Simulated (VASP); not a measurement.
# Sc3Hg (Pm-3m) in VASP: notebook

The runs below take Sc3Hg through relaxation of cell and atoms, with PBEsol.

Program: VASP 6.6.1. These are calculated values, not measurements. Logs are shortened: lines on timing, memory, paths and dates and some standing lists are left out, and cuts for length are marked.

### 1 The cell of the first run

Symmetry: Pm-3m, No. 221, cubic system. The conventional cell has a = 4.465 Å, b = 4.465 Å, c = 4.465 Å, α = 90.00°, β = 90.00°, γ = 90.00°. Sc (site symmetry 4/mmm) has 8 Sc at 3.16 Å and 4 Hg at 3.16 Å within 4.2 Å. Within 4.2 Å of Hg (site symmetry m-3m) lie 12 Sc at 3.16 Å.

### 2 Relaxation of cell and atoms, PBEsol, target pressure 2 GPa, at which the enthalpy is minimised

The input, INCAR:

```
ALGO     = Normal         # electronic algorithm
EDIFF    = 1E-6           # SCF threshold, eV
EDIFFG   = -0.05          # ionic threshold
ENCUT    = 600            # plane-wave cutoff, eV
GGA      = PS             # functional
IBRION   = 2              # ionic algorithm
ISIF     = 3              # what is computed and relaxed
ISMEAR   = -1             # smearing method
LASPH    = T              # aspherical terms in the spheres
LCHARG   = F              # write CHGCAR
LREAL    = F              # projectors in reciprocal space
LWAVE    = F              # write WAVECAR
NELM     = 100            # most SCF steps
NSW      = 100            # ionic steps
PREC     = Accurate       # precision mode
PSTRESS  = 20.0         
SIGMA    = 0.1            # smearing width, eV
```

The input, KPOINTS:

```
k-points
0
Gamma
  6 6 6
```

The input, POSCAR:

```
Sc3Hg
1.0
    4.4646510000      0.0000000000      0.0000000000
    0.0000000000      4.4646510000      0.0000000000
    0.0000000000      0.0000000000      4.4646510000
Sc Hg
3 1
Direct
    0.0000000000      0.5000000000      0.5000000000
    0.5000000000      0.0000000000      0.5000000000
    0.5000000000      0.5000000000      0.0000000000
    0.0000000000      0.0000000000      0.0000000000
```

Potentials or basis: VASP PAW PBE potentials, release 64 (Sc_sv, Hg).

Started as:

```console
$ cat potpaw_PBE.64/Sc_sv/POTCAR potpaw_PBE.64/Hg/POTCAR > POTCAR
$ mpirun -np 1 vasp_std > vasp.out
```

OUTCAR:

```text
EDIFF = 1E-6
   EDIFFG = -0.05
   ENCUT = 600
   GGA = PS
   IBRION = 2
   ISIF = 3
   ISMEAR = -1
   LASPH = T
   LREAL = F
   NELM = 100
   NSW = 100
   PREC = Accurate
   PSTRESS = 20.0

 ion  position               nearest neighbor table
   1  0.000  0.500  0.500-   2 3.16   3 3.16   4 3.16   3 3.16   4 3.16   2 3.16   4 3.16   4 3.16
                             2 3.16   3 3.16   3 3.16   2 3.16
   2  0.500  0.000  0.500-   1 3.16   3 3.16   4 3.16   3 3.16   4 3.16   1 3.16   3 3.16   3 3.16
                             1 3.16   4 3.16   4 3.16   1 3.16
   3  0.500  0.500  0.000-   1 3.16   2 3.16   4 3.16   1 3.16   2 3.16   2 3.16   4 3.16   2 3.16
                             1 3.16   4 3.16   1 3.16   4 3.16
   4  0.000  0.000  0.000-   1 3.16   2 3.16   3 3.16   1 3.16   2 3.16   1 3.16   3 3.16   1 3.16
                             2 3.16   3 3.16   2 3.16   3 3.16

  LATTYP: Found a simple cubic cell.
 ALAT       =     4.4646510000

  Lattice vectors:

 A1 = (   4.4646510000,   0.0000000000,   0.0000000000)
 A2 = (   0.0000000000,   4.4646510000,   0.0000000000)
 A3 = (   0.0000000000,   0.0000000000,   4.4646510000)

Analysis of symmetry for initial positions (statically):
=====================================================================
 Subroutine PRICEL returns:
 Original cell was already a primitive cell.

 Routine SETGRP: Setting up the symmetry group for a
 simple cubic supercell.

 Subroutine GETGRP returns: Found 48 space group operations
 (whereof 48 operations were pure point group operations)
 out of a pool of 48 trial point group operations.

The static configuration has the point symmetry O_h .

Analysis of symmetry for dynamics (positions and initial velocities):
=====================================================================
 Subroutine PRICEL returns:
 Original cell was already a primitive cell.

 Routine SETGRP: Setting up the symmetry group for a
 simple cubic supercell.

 Subroutine GETGRP returns: Found 48 space group operations
 (whereof 48 operations were pure point group operations)
 out of a pool of 48 trial point group operations.

The dynamic configuration has the point symmetry O_h .

 Subroutine INISYM returns: Found 48 space group operations
 (whereof 48 operations are pure point group operations),
 and found     1 'primitive' translations

----------------------------------------------------------------------------------------

                                     Primitive cell

  volume of cell :      88.9944

  direct lattice vectors                    reciprocal lattice vectors
     4.464651000  0.000000000  0.000000000     0.223981673  0.000000000  0.000000000
     0.000000000  4.464651000  0.000000000     0.000000000  0.223981673  0.000000000
     0.000000000  0.000000000  4.464651000     0.000000000  0.000000000  0.223981673

  length of vectors
     4.464651000  4.464651000  4.464651000     0.223981673  0.223981673  0.223981673

  position of ions in fractional coordinates (direct lattice)
     0.000000000  0.500000000  0.500000000
     0.500000000  0.000000000  0.500000000
     0.500000000  0.500000000  0.000000000
     0.000000000  0.000000000  0.000000000

  ion indices of the primitive-cell ions
   primitive index   ion index
                 1           1
                 2           2
                 3           3
                 4           4

----------------------------------------------------------------------------------------

 KPOINTS: k-points

Automatic generation of k-mesh.
 Grid dimensions read from file:
 generate k-points for:    6    6    6

 Generating k-lattice:

  Cartesian coordinates                     Fractional coordinates (reciprocal lattice)
     0.037330279  0.000000000  0.000000000     0.166666667  0.000000000  0.000000000
     0.000000000  0.037330279  0.000000000     0.000000000  0.166666667  0.000000000
     0.000000000  0.000000000  0.037330279     0.000000000  0.000000000  0.166666667

  Length of vectors
     0.037330279  0.037330279  0.037330279

  Shift w.r.t. Gamma in fractional coordinates (k-lattice)
     0.000000000  0.000000000  0.000000000

 Subroutine IBZKPT returns following result:
 ===========================================

 Found     20 irreducible k-points:

 Following reciprocal coordinates:
            Coordinates               Weight
  0.000000  0.000000  0.000000      1.000000
  0.166667  0.000000  0.000000      6.000000
  0.333333  0.000000  0.000000      6.000000
  0.500000  0.000000  0.000000      3.000000
  0.166667  0.166667  0.000000     12.000000
  0.333333  0.166667  0.000000     24.000000
[... 12 lines left out ...]
  0.500000  0.500000  0.333333      6.000000
  0.500000  0.500000  0.500000      1.000000
   k-points           NKPTS =     20   k-points in BZ     NKDIM =     20   number of bands    NBANDS=     27
   number of dos      NEDOS =    301   number of ions     NIONS =      4
   total plane-waves  NPLWV =  46656
   dimension x,y,z NGX =    36 NGY =   36 NGZ =   36
   dimension x,y,z NGXF=    72 NGYF=   72 NGZF=   72
   ions per type =               3   1
   NGX,Y,Z   is equivalent  to a cutoff of  13.40, 13.40, 13.40 a.u.
   NGXF,Y,Z  is equivalent  to a cutoff of  26.81, 26.81, 26.81 a.u.
 SYSTEM =  unknown system
   PREC   = accura    normal or accurate (medium, high low for compatibility)
   ISTART =      0    job   : 0-new  1-cont  2-samecut
   ICHARG =      2    charge: 1-file 2-atom 10-const
   ISPIN  =      1    spin polarized calculation?
   LNONCOLLINEAR =      F non collinear calculations
   LSORBIT =      F    spin-orbit coupling
   LASPH  =      T    aspherical Exc in radial PAW
   ENCUT  =  600.0 eV  44.10 Ry    6.64 a.u.   8.92  8.92  8.92*2*pi/ulx,y,z
   NELM   =    100;   NELMIN=  2; NELMDL= -5     # of ELM steps
   EDIFF  = 0.1E-05   stopping-criterion for ELM
   LREAL  =      F    real-space projection
   EDIFFG = -.5E-01   stopping-criterion for IOM
   NSW    =    100    number of steps for IOM
   IBRION =      2    ionic relax: 0-MD 1-quasi-New 2-CG
   NFREE  =      1    steps in history (QN), initial steepest desc. (CG)
   ISIF   =      3    stress and relaxation
   ISYM   =      2    0-nonsym 1-usesym 2-fastsym
   POTIM  = 0.5000    time-step for ionic-motion
   TEBEG  =    0.0;   TEEND  =   0.0 temperature during run
   PSTRESS=   20.0 pullay stress
   NELECT =      45.0000    total number of electrons
   NUPDOWN=      -1.0000    fix difference up-down
   EMIN   =  10.00;   EMAX   =-10.00  energy-range for DOS
   EFERMI =   0.00;   METHOD = LEGACY
   ISMEAR =    -1;   SIGMA  =   0.10  broadening in eV -4-tet -1-fermi 0-gaus
   EFERMI_NEDOS =   21; number of points for ismear=-14 and -15
   IALGO  =     38    algorithm
   IMIX   =      4    mixing-type and parameters
     AMIX     =   0.40;   BMIX     =  1.00
     AMIX_MAG =   1.60;   BMIX_MAG =  1.00
  volume/ion in A,a.u.               =      22.25       150.14
  Fermi-wavevector in a.u.,A,eV,Ry     =   1.304242  2.464660 23.144149  1.701047
  Thomas-Fermi vector in A             =   2.435191
   LORBIT       =      0    0 simple, 1 ext, 2 COOP (PROOUT), +10 PAW based schemes
   GGA     = PS    functional components
   LHFCALC =     F    Hartree Fock is set to
   AEXX    =    0.0000 exact exchange contribution
   IVDW    =     0    specifies the selected vdW correction
   LEPSILON=     F    determine dielectric tensor
   LRPA    =     F    only Hartree local field effects (RPA)
 conjugate gradient relaxation of ions
 non-spin polarized calculation
  energy-cutoff  :      600.00
  volume of cell :       88.99
 maximum number of plane-waves:      3016
 NGX is ok and might be reduce to    36
   NGX = 17   NGY = 17   NGZ = 17

--------------------------------------- Ionic step        1  -------------------------------------------

 number of electron      44.9999993 magnetization

 Free energy of the ion-electron system (eV)
  ---------------------------------------------------
  ext. energy  EPLUGINS =         0.00000000
  ---------------------------------------------------
  free energy    TOTEN  =       -21.59286923 eV

  energy without entropy =      -21.39588936  energy(sigma->0) =      -21.49437929

------------------------ aborting loop because EDIFF is reached ----------------------------------------

  FORCE on cell =-STRESS in cart. coord.  units (eV):
  Direction    XX          YY          ZZ          XY          YZ          ZX
  --------------------------------------------------------------------------------------
  -------------------------------------------------------------------------------------
  Total       -1.3299979     -1.3299979     -1.3299979      0.0000000      0.0000000     -0.0000000
  in kB      -23.9441265    -23.9441265    -23.9441265      0.0000000      0.0000000     -0.0000000
  external PRESSURE =     -43.9441265 kB  Pullay stress =      20.0000000 kB

 VOLUME and BASIS-vectors are now :
 -----------------------------------------------------------------------------
  energy-cutoff  :      600.00
  volume of cell :       88.99
      direct lattice vectors                 reciprocal lattice vectors
     4.464651000  0.000000000  0.000000000     0.223981673  0.000000000  0.000000000
     0.000000000  4.464651000  0.000000000     0.000000000  0.223981673  0.000000000
     0.000000000  0.000000000  4.464651000     0.000000000  0.000000000  0.223981673
[... 50 lines left out ...]
  FREE ENERGIE OF THE ION-ELECTRON SYSTEM (eV)
  ---------------------------------------------------
  free  energy   TOTEN  =       -21.5575719132 eV

  energy  without entropy=      -21.3750308571  energy(sigma->0) =      -21.46630139

  enthalpy is  TOTEN    =       -20.5419071563 eV   P V=        1.0156647569

--------------------------------------- Ionic step        3  -------------------------------------------

 number of electron      44.9999996 magnetization

 Free energy of the ion-electron system (eV)
  ---------------------------------------------------
  ext. energy  EPLUGINS =         0.00000000
  ---------------------------------------------------
  free energy    TOTEN  =       -21.60261947 eV

  energy without entropy =      -21.41554046  energy(sigma->0) =      -21.50907997

 E-fermi :   4.5186     XC(G=0): -10.9440

 val. band max:        4.5078110598   @ k =   0.5000   0.1667   0.0000
 cond. band min:       4.5497889700   @ k =   0.5000   0.1667   0.1667
 fundamental gap:      0.0419779103
 Fermi energy:         4.5185795802

 k-point     1 :       0.0000    0.0000    0.0000
  band No.  band energies     occupation
      1     -44.7390      2.00000
      2     -44.6210      2.00000
      3     -44.6210      2.00000
      4     -23.6564      2.00000
      5     -23.6564      2.00000
      6     -23.6564      2.00000
[... 19 lines left out ...]
     26       5.9349      0.00000
     27       5.9349      0.00000
[... 590 lines left out ...]
 POSITION                                       TOTAL-FORCE (eV/Angst)
 -----------------------------------------------------------------------------------
      0.00000      2.18689      2.18689         0.000000      0.000000      0.000000
      2.18689      0.00000      2.18689        -0.000000      0.000000      0.000000
      2.18689      2.18689      0.00000        -0.000000     -0.000000      0.000000
      0.00000      0.00000      0.00000        -0.000000     -0.000000      0.000000
 -----------------------------------------------------------------------------------
    total drift:                                0.000000      0.000000      0.000000

  FREE ENERGIE OF THE ION-ELECTRON SYSTEM (eV)
  ---------------------------------------------------
  free  energy   TOTEN  =       -21.6026194700 eV

  energy  without entropy=      -21.4155404648  energy(sigma->0) =      -21.50907997

  enthalpy is  TOTEN    =       -20.5581601832 eV   P V=        1.0444592868

 reached required accuracy - stopping structural energy minimisation
```

Wall time 65 s (1 thread of AMD EPYC 9R45 (Zen 5), shared host); peak memory 0.22 GiB.

Results:

- Free energy: -21.6026 eV
- Relaxed volume: 20.92 Å³/atom
- Relaxed cell: a = 4.374 Å, b = 4.374 Å, c = 4.374 Å, α = 90.00°, β = 90.00°, γ = 90.00°
- Space group after relaxing (to 0.1 Å): Pm-3m (No. 221)
- Energy change on relaxing (the run minimises the enthalpy): -2.4 meV/atom
- Ionic steps: 3
- Pressure after relaxing: 2.0 GPa
- Band gap on the k mesh: zero (an odd number of electrons rules out a gap without spin polarisation)

Step by step:
```
step  energy change (eV)  largest force (eV/Å)  pressure (GPa)  volume (Å³)
   1              0.0000                0.0000           -2.39        88.99
   2              0.0353                0.0000            4.31        81.36
   3             -0.0098                0.0000            1.99        83.67
```

Final structure:
```yaml
crystal:
  lattice:
    - [4.37378, 0.00000, 0.00000]
    - [0.00000, 4.37378, 0.00000]
    - [0.00000, 0.00000, 4.37378]
  atoms:
    - { symbol: Sc, position: [0.00000, 0.50000, 0.50000] }
    - { symbol: Sc, position: [0.50000, 0.00000, 0.50000] }
    - { symbol: Sc, position: [0.50000, 0.50000, 0.00000] }
    - { symbol: Hg, position: [0.00000, 0.00000, 0.00000] }
```

Caveat: the cell is relaxed towards a set pressure, so the run minimises the enthalpy, not the energy; the PAW data sets were made with another functional, which shifts forces and pressure a little; spin-orbit coupling is left out, which moves the levels of the heavy elements.

### 3 Relaxation of cell and atoms, PBEsol, target pressure 4 GPa, at which the enthalpy is minimised

The input, INCAR:

```
SYSTEM = Sc3Hg
  PREC = Accurate
  ENCUT = 600
  EDIFF = 1E-6
  ISMEAR = -1
  SIGMA = 0.1
  LREAL = .False.
  LASPH = .True.
  NELM = 80
  ALGO = Normal
  ISIF = 3
  LWAVE = .False.
  LCHARG = .False.
  GGA = PS
  IBRION = 2
  NSW = 100
  EDIFFG = -0.05
  PSTRESS = 40.0
```

The input, KPOINTS:

```
regular mesh
0
Gamma
  6 6 6
  0 0 0
```

POSCAR is that of step 2.

Potentials or basis: VASP PAW PBE potentials, release 64 (Sc_sv, Hg).

Started as:

```console
$ cat potpaw_PBE.64/Sc_sv/POTCAR potpaw_PBE.64/Hg/POTCAR > POTCAR
$ mpirun -np 1 vasp_std > vasp.out
```

It took 70 s on 1 thread of AMD EPYC 9R45 (Zen 5), shared host; peak memory 0.22 GiB.

It converged, with:

- Free energy: -21.5662 eV
- Relaxed volume: 20.42 Å³/atom
- Relaxed cell: a = 4.339 Å, b = 4.339 Å, c = 4.339 Å, α = 90.00°, β = 90.00°, γ = 90.00°
- Space group after relaxing (to 0.1 Å): Pm-3m (No. 221)
- Energy change on relaxing (the run minimises the enthalpy): +6.7 meV/atom
- Ionic steps: 3
- Pressure after relaxing: 4.0 GPa
- Band gap on the k mesh: zero (an odd number of electrons rules out a gap without spin polarisation)

The path:
| step | energy change (eV) | largest force (eV/Å) | pressure (GPa) | volume (Å³) |
| --- | --- | --- | --- | --- |
| 1 | 0.0000 | 0.0000 | -2.39 | 88.99 |
| 2 | 0.1652 | 0.0000 | 8.36 | 78.04 |
| 3 | 0.0267 | 0.0000 | 3.97 | 81.70 |

Final structure:
```
Sc Hg
1.0
     4.33911    0.00000    0.00000
     0.00000    4.33911    0.00000
     0.00000    0.00000    4.33911
Sc Hg
3 1
Direct
  0.00000 0.50000 0.50000
  0.50000 0.00000 0.50000
  0.50000 0.50000 0.00000
  0.00000 0.00000 0.00000
```

Levels at points of the mesh, in eV from the Fermi level:
```csv
k point,band 18,band 19,band 20,band 21,band 22,band 23,band 24,band 25,band 26,band 27
"(0.00, 0.00, 0.00)",-7.34,-2.77,-0.14,-0.14,-0.14,-0.03,-0.03,1.47,1.47,1.47
"(0.50, 0.00, 0.00)",-5.85,-3.97,-1.40,-0.54,-0.54,-0.07,1.05,1.16,1.16,1.57
"(0.50, 0.50, 0.00)",-5.18,-2.57,-2.57,-1.21,-0.64,0.10,0.38,0.38,1.46,1.46
"(0.50, 0.50, 0.50)",-5.35,-0.96,-0.96,-0.96,-0.55,-0.55,-0.55,0.52,1.35,1.35
```

Caveat: the cell is relaxed towards a set pressure, so the run minimises the enthalpy, not the energy; the PAW data sets were made with another functional, which shifts forces and pressure a little; spin-orbit coupling is left out, which moves the levels of the heavy elements.

(Part 1 of 2 ends here.)

The gap in the log of VASP goes by the Fermi energy; the results here count the filled bands.